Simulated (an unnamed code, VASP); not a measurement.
**Ni3GeC in two plane-wave programs**

One calculation is typed for both programs; each brings its own data sets. How far apart do they land? The cell is taken from a series of runs on this material, whose earlier steps may have relaxed, scaled, displaced or heated it; both programs get it as it stands.

Program: the unnamed code. Level of theory: plane waves, with VASP 6.6.1 beside it; PBEsol. Results are calculated unless marked as measured.

## (1) The starting structure

Symmetry: Pm-3m, No. 221, cubic system. The conventional cell has a = 3.799 Å, b = 3.799 Å, c = 3.799 Å, α = 90.00°, β = 90.00°, γ = 90.00°. Ni has 2 C at 1.90 Å and 8 Ni at 2.69 Å and 4 Ge at 2.69 Å nearest. Nearest to Ge lie 12 Ni at 2.69 Å. Nearest to C lie 6 Ni at 1.90 Å. Farther neighbours are not listed.

## (2) the unnamed code: zone-centre phonons, PBEsol

The unnamed code runs on its PAW soft_1 files.

Second derivatives magnify differences that forces hide, and they need a tight electronic threshold.

Input file input.yaml:

```yaml
crystal:
  lattice:
    - [3.7988913019, 0.0, 0.0]
    - [0.0, 3.7988913019, 0.0]
    - [0.0, 0.0, 3.7988913019]
  atoms:
    - { symbol: Ni, position: [0.0, 0.5, 0.5] }
    - { symbol: Ni, position: [0.5, 0.5, 0.0] }
    - { symbol: Ni, position: [0.5, 0.0, 0.5] }
    - { symbol: Ge, position: [0.0, 0.0, 0.0] }
    - { symbol: C, position: [0.5, 0.5, 0.5] }
kpoints:
  mp_grid: { grid: [12, 12, 12] }
hamiltonian:
  xc: pbesol
  pseudopotentials: { kind: paw, paw: { folder: soft_1 }, xc_functional: pbe }
scf:
  occupations: { method: methfessel_paxton, width: 0.2 }
output:
  eigenvalues: true
phonons:
  method: dfpt
  qmesh: [2, 2, 2]
  temperatures: { t_max: 1000, t_step: 50 }
  qpath:
    path:
      - [[0.0, 0.0, 0.0], [0.0, 0.5, 0.0], [0.5, 0.5, 0.0], [0.0, 0.0, 0.0], [0.5, 0.5, 0.5], [0.0, 0.5, 0.0]]
      - [[0.5, 0.5, 0.5], [0.5, 0.5, 0.0]]
    npoints: 10
```

Started as:

```bash
$ dft run input.yaml --threads 4 --pin off --max-ram 10240MiB --backend cpu --events-out ev --progress --plain --runs-dir out
```

Numbers of over 12 decimals in the logs are rounded to 6 here.

The log of the run:

```text
Engine: dft, aarch64-unknown-linux-gnu
Pseudopotentials: kind: paw
Pseudopotential: Ni, paw, valence charge 18, recommended cutoff 420 eV (normal), soft_1/Ni.paw
Pseudopotential: Ge, paw, valence charge 14, recommended cutoff 420 eV (normal), soft_1/Ge.paw
Pseudopotential: C, paw, valence charge 4, recommended cutoff 420 eV (normal), soft_1/C.paw
Functional definition: PBEsol
  exchange = pbesol_x
  correlation = pbesol_c
Crystal: 5 atoms, lattice volume = 54.824 Å³
Basis set: ecut = 420 eV, 1045 PW (Γ), exchange–correlation on 54×54×54 points (8 copies of the dense FFT grid, shifted against one another)
Bands: 44, of which v1, the nominal top of the filled ones, is band 36 counted from 1 (35 counted from 0)
Symmetry: 48 space group operations
k-points: 84 of 1728
Non-local potential: Ni, projectors of the file, l = 0: 3, l = 1: 2, l = 2: 3, l = 3: 1
Non-local potential: Ge, projectors of the file, l = 0: 2, l = 1: 2, l = 2: 3, l = 3: 1
Non-local potential: C, projectors of the file, l = 0: 2, l = 1: 2, l = 2: 1
PAW form: soft (Blöchl's): semilocal exchange-correlation on the pseudo side does not see the compensation charge
PAW frozen core: Ni, regenerated for the run's functional, and the local potential with it (the file was generated under x = pbe(κ = 0.804, μ = 0.219515), c = pbe(β = 0.066725))
PAW frozen core: Ge, regenerated for the run's functional, and the local potential with it (the file was generated under x = pbe(κ = 0.804, μ = 0.219515), c = pbe(β = 0.066725))
PAW frozen core: C, regenerated for the run's functional, and the local potential with it (the file was generated under x = pbe(κ = 0.804, μ = 0.219515), c = pbe(β = 0.066725))
PAW one-centre angular grid: Ni, 590 points (default); XC on 64 Gauss nodes
PAW one-centre angular grid: Ge, 590 points (default); XC on 64 Gauss nodes
PAW one-centre angular grid: C, 110 points (default); XC on 64 Gauss nodes
Initial density: superposition of atomic densities (chi_scale 0.1, normalization cell, long waves kept (reshape's long-wave potential 0.00 eV rms))
Initial wavefunctions: pseudopotential atomic-orbital guess
Functional: x = pbesol(κ = 0.804, μ = 0.123457), c = pbesol(β = 0.046)
SCF iter   1: F=—  HF=-21916.858227 eV  |F-HF|=—  |Δ(HF+E_count)|=         —  Δρ=1.17e-1  dr2=8.94e0  ethr=3.10e-3  ⟨swp⟩=5.5  Hψ=11825  notcnv=0
preconditioner: auto → Kerker (q_TF=auto, 2.855 Å⁻¹)  [metal: Δε(μ)=0.009 eV  Ē_g=12.476 eV  σ=0.200 eV  W_gap=0.04  n_scr=18 (ndim 8)  ℏωp=34.7 eV  f_vac=0.000  D(μ)=2.12/eV (n_scr^D=18)]
SCF iter   2: F=—  HF=-21915.511760 eV  |F-HF|=—  |Δ(HF+E_count)|=    1.35e0  S|Δr|=    0.00e0  Δρ=4.45e-2  dr2=2.16e0  ethr=3.10e-3  ⟨swp⟩=2.6  Hψ=6120  notcnv=0  defer=146
SCF iter   3: F=—  HF=-21915.020736 eV  |F-HF|=—  |Δ(HF+E_count)|=   4.91e-1  S|Δr|=    0.00e0  Δρ=1.67e-2  dr2=4.31e-1  ethr=2.99e-3  ⟨swp⟩=2.0  Hψ=4575  notcnv=0  defer=142
SCF iter   4: F=—  HF=-21914.931141 eV  |F-HF|=—  |Δ(HF+E_count)|=   8.96e-2  S|Δr|=    0.00e0  Δρ=6.72e-3  dr2=1.95e-2  ethr=5.99e-4  ⟨swp⟩=2.0  Hψ=5359  notcnv=0  defer=141
SCF iter   5: F=—  HF=-21914.929917 eV  |F-HF|=—  |Δ(HF+E_count)|=   1.22e-3  S|Δr|=    0.00e0  Δρ=2.74e-3  dr2=3.74e-3  ethr=2.71e-5  ⟨swp⟩=2.0  Hψ=4569  notcnv=0  defer=141
SCF iter   6: F=—  HF=-21914.926911 eV  |F-HF|=—  |Δ(HF+E_count)|=   3.01e-3  S|Δr|=    0.00e0  Δρ=8.64e-4  dr2=1.79e-4  ethr=5.19e-6  ⟨swp⟩=2.0  Hψ=5579  notcnv=0  defer=141
SCF iter   7: F=—  HF=-21914.927037 eV  |F-HF|=—  |Δ(HF+E_count)|=   1.26e-4  S|Δr|=    0.00e0  Δρ=3.13e-4  dr2=4.03e-5  ethr=2.49e-7  ⟨swp⟩=2.0  Hψ=6660  notcnv=0  defer=141
SCF iter   8: F=—  HF=-21914.927060 eV  |F-HF|=—  |Δ(HF+E_count)|=   2.38e-5  S|Δr|=    0.00e0  Δρ=6.28e-5  dr2=1.90e-6  ethr=5.60e-8  ⟨swp⟩=2.2  Hψ=4970  notcnv=0  defer=141
SCF iter   9: F=—  HF=-21914.927068 eV  |F-HF|=—  |Δ(HF+E_count)|=   7.31e-6  S|Δr|=    0.00e0  Δρ=2.22e-5  dr2=2.31e-7  ethr=2.64e-9  ⟨swp⟩=2.6  Hψ=6190  notcnv=0  defer=141
SCF iter  10: F=—  HF=-21914.927068 eV  |F-HF|=—  |Δ(HF+E_count)|=   3.72e-8  S|Δr|=    0.00e0  Δρ=4.01e-6  dr2=8.19e-9  ethr=3.21e-10  ⟨swp⟩=2.4  Hψ=5005  notcnv=0  defer=141
SCF iter  11: F=—  HF=-21914.927068 eV  |F-HF|=—  |Δ(HF+E_count)|=   3.98e-9  S|Δr|=    0.00e0  Δρ=1.41e-6  dr2=7.14e-10  ethr=1.14e-11  ⟨swp⟩=2.0  Hψ=6192  notcnv=0  defer=141
SCF iter  12: F=—  HF=-21914.927068 eV  |F-HF|=—  |Δ(HF+E_count)|=  1.89e-10  S|Δr|=    0.00e0  Δρ=5.83e-7  dr2=9.09e-11  ethr=1.00e-12  ⟨swp⟩=2.1  Hψ=5974  notcnv=0  defer=141
SCF iter  13: F=-21914.927068 eV  HF=-21914.927068 eV  |F-HF|=3.64e-12  |Δ(HF+E_count)|=  1.46e-11  S|Δr|=    0.00e0  Δρ=6.34e-8  dr2=1.75e-12  ethr=1.00e-12  ⟨swp⟩=11.0  Hψ=21809  notcnv=0
SCF 1 converged in 13 iterations: F = -21914.927068 eV  dr2 = 1.75e-12
  greatest PAW one-centre occupation: 1.001 electrons in one spin orbital (limit 2), on the Ni atom at site 0 (counted from 0), in its partial waves of l = 1
Initial density: read from a saved state, or passed on in memory by an earlier SCF of this step, an earlier step, the calling program or the single point that the run made first
iter 1 solved again at ethr=4.51e-8 eV; its pass at ethr=3.10e-3 eV (dr2=3.24e-5 eV) is discarded
[...]
SCF 2 converged in 4 iterations: F = -21914.927068 eV  dr2 = 1.45e-12
  greatest PAW one-centre occupation: 1.001 electrons in one spin orbital (limit 2), on the Ni atom at site 1 (counted from 0), in its partial waves of l = 1
phonons: the bands overlap, so this run is a metal and interpolates without the dipole-dipole term. If the crystal is really an insulator or semiconductor, its LO-TO splitting is missing
NSCF: frozen V_eff on 84 k-points
WARN: eigensolver did not converge (k=1): 1 band(s) unlocked after 20 sweeps at ethr=1.39e-12 eV (storage-precision floor; scheduled 1.00e-12 eV) (lowest unlocked band 43, counted from 0; max residual 6.00e-4 eV among the unlocked bands, 6.00e-4 eV over every band; other slots of this pass that fall short are told together in one closing line; warning suppressed until the next SCF loop or pass starts)
WARN: eigensolver did not converge in 3 slots of this pass, the one above among them; of largest residual over every band (k=80): 1 band(s) unlocked (lowest unlocked band 43, counted from 0; max residual 1.86e-3 eV among the unlocked bands, 1.86e-3 eV over every band); of lowest unlocked band (k=1): band 43
NSCF: frozen V_eff on 343 k-points
DFPT response loops at q = (0, 0, 0) (fractional): preconditioner auto → Kerker (q_TF=auto, 2.855 Å⁻¹) (partly filled bands, converged f_vac=0.000); β = 1.00, the filter's whole step (`scf.mixing.beta` (0.50) is not read by the response loops under this deck's `scf.mixing.preconditioner`; to damp them name `kerker` or `kerker_dos`, under which they read `scf.mixing.beta`, and type it under 1.00, their step now; both keys bind the ground state too); Broyden in place of MSR1
NSCF: frozen V_eff on 686 k-points
DFPT response loops at q = (0, 0, -0.5) (fractional): mixed as the last ones told, above
NSCF: frozen V_eff on 686 k-points
DFPT response loops at q = (0, -0.5, -0.5) (fractional): mixed as the last ones told, above
NSCF: frozen V_eff on 686 k-points
DFPT response loops at q = (-0.5, -0.5, -0.5) (fractional): mixed as the last ones told, above
SCF converged after 13 iterations
Stability not checked: this state was not tested for a lower state beside it, because cold or Methfessel-Paxton smearing, or corrected tetrahedra, fill the levels in a way that the test cannot read (fill_not_monotonic; see scf.lower_state_search)
Free energy (F): -21914.927068 eV
Harris-Foulkes:  -21914.927068 eV  (|F-HF|=3.64e-12)
Internal energy: -21914.922822 eV  (E = F + TS)
E sigma→0 (E₀):  -21914.926006 eV
Entropy (-TS):   -0.004246 eV (-0.849 meV/atom)
Fermi energy:    16.139996 eV
--- Per-component energies (eV) ---
  E_band       = -992.701117
  E_kinetic    = 1202.261893
  E_local      = -10949.508422  (includes V_loc(G=0)·N_el)
  E_nonlocal   = -100.952624
  E_hartree    = 5755.330722
  E_xc         = -454.977998
  E_vxc        = -560.006825  (∫ρ·V_xc dr)
  E_paw        = -6937.543921  (= ΣΔE_a)
  E_vpaw       = -2095.159379  (= ΣTr[D̂ρ^β])
  E_aug_tail   = 0.002840  (compensation charges beyond the density's cutoff)
  E_ewald      = -10431.066218
  E_core_change = 1.530906  (= ΣΔE_core)
  E_smearing   = -0.004246  (= −TS)
  E_closure    = -0.000000  (closes the sum)
  Σ components = -21914.927068   (vs F -21914.927068, Δ=0.00e0)
--- Band table (eV; the first three rows and the last of 84) ---
  k-point 0: bands = [... 32 lower, 15.2294, 15.2294, 15.2294, 15.4819, 16.6971, 17.6420, 17.6420, 17.6420, ... 4 higher]
  k-point 1: bands = [... 32 lower, 15.2295, 15.2637, 15.2637, 15.4572, 16.5800, 17.7162, 17.7162, 17.7925, ... 4 higher]
  k-point 2: bands = [... 32 lower, 15.2296, 15.3804, 15.3804, 15.3838, 16.4902, 17.9073, 17.9073, 18.0046, ... 4 higher]
  k-point 83: bands = [... 32 lower, 14.8110, 15.2754, 15.2754, 15.2754, 15.7577, 17.1077, 17.1077, 17.1077, ... 4 higher]
--- Phonons (Γ-DFPT): 4 representative perturbations + reference (Σ response iterations 15) ---
  ASR residual: 1.886e-5 → 0.000e0 eV/Å²; symmetrization residual: 3.087e-6 eV/Å²
  ASR residual per site (eV/Å²): 8.53e-6 8.53e-6 8.53e-6 1.89e-5 1.17e-6
  Γ frequencies (cm⁻¹): -91.31 -91.31 -91.31 0.00 0.00 0.00 83.47 83.47 83.47 116.76 116.76 116.76 561.87 561.87 561.87
--- Phonons (arbitrary-q DFPT): 4 irreducible q on the 2×2×2 mesh ---
  q = [0.0000, 0.0000, 0.0000] (star 1, of the zone-centre solve; hermiticity 4.17e-7, symmetrization 2.93e-12): -91.31 -91.31 -91.31 -0.00 -0.00 0.00 83.47 83.47 83.47 116.76 116.76 116.76 561.87 561.87 561.87
  q = [0.0000, 0.0000, -0.5000] (star 3, 9 solved perturbations in 2646 linear systems a pass and spin channel, the states on 343 of 1728 k-point pairs; hermiticity 5.01e-7, symmetrization 8.37e-13): -131.73 -74.50 -69.67 -69.67 -63.91 -63.91 101.62 101.62 138.60 138.60 142.82 253.00 569.88 569.88 664.94
  q = [0.0000, -0.5000, -0.5000] (star 3, 9 solved perturbations in 2646 linear systems a pass and spin channel, the states on 343 of 1728 k-point pairs; hermiticity 3.40e-7, symmetrization 5.76e-13): -108.38 -107.32 -107.32 -100.19 -100.19 -87.41 105.10 121.40 121.40 125.28 211.05 274.35 582.54 690.02 690.02
  q = [-0.5000, -0.5000, -0.5000] (star 1, 4 solved perturbations in 931 linear systems a pass and spin channel, the states on 343 of 1728 k-point pairs; hermiticity 5.19e-7, symmetrization 6.27e-12): -63.95 -63.95 -63.95 33.07 33.07 33.07 116.40 116.40 116.40 216.12 216.12 336.92 688.54 688.54 688.54
  sum rule: each row above includes the acoustic sum rule's correction from the zone centre's row sums; it moved no ω² by more than (0.27 cm⁻¹)²
  mesh force constants: q→R imaginary residual 5.66e-18; ASR residual 1.886e-5 → 0.000e0 eV/Å²; symmetrization residual 1.776e-14 eV/Å²
  interpolated dispersion: 62 rows × 15 modes
  density of states and harmonic sums: on the 16×16×16 q-mesh, interpolated from the force constants of a 2×2×2 supercell (no non-analytic term)
  largest difference from the sums on the solved wave vectors: F 9.15e-2 eV, S 1.16e-4 and C_V 3.81e-5 eV/K
  zero-point energy: 0.174561 eV/cell   skipped modes (ω ≤ 0): 958, of them read as no rigid motion or as one in doubt: 955 (5.913e0 modes/cell left out, lowest -131.73 cm⁻¹)   left out of the sums: 3.94e-1 of the cell's modes: C_V's classical limit lies that fraction below 3 k_B per atom; for a crystal, a wire or a layer, F and S can be off by more, and a phonons.interpolated_qmesh denser along its periods is the remedy for the sampling
```

Run time: 10 min. Hardware: 4 threads of Arm Neoverse V2, shared host; peak memory 2.4 GiB.

(Part 1 of 3 ends here.)

[Lines on the potential files, build, host, timing and source positions are cut from VASP's logs without a mark.]

[Logs are printed without paths, hosts, clocks, repeated set-up lines and the standing remarks that a program may print on its own settings, such as how far it seeks lower states.]

[Hosts, paths, dates, database ids (printed as entryN), source tags and the programs' standing remarks are cut or masked in the printed files.]

[VASP runs that did not converge can be left out without a line of their own.]
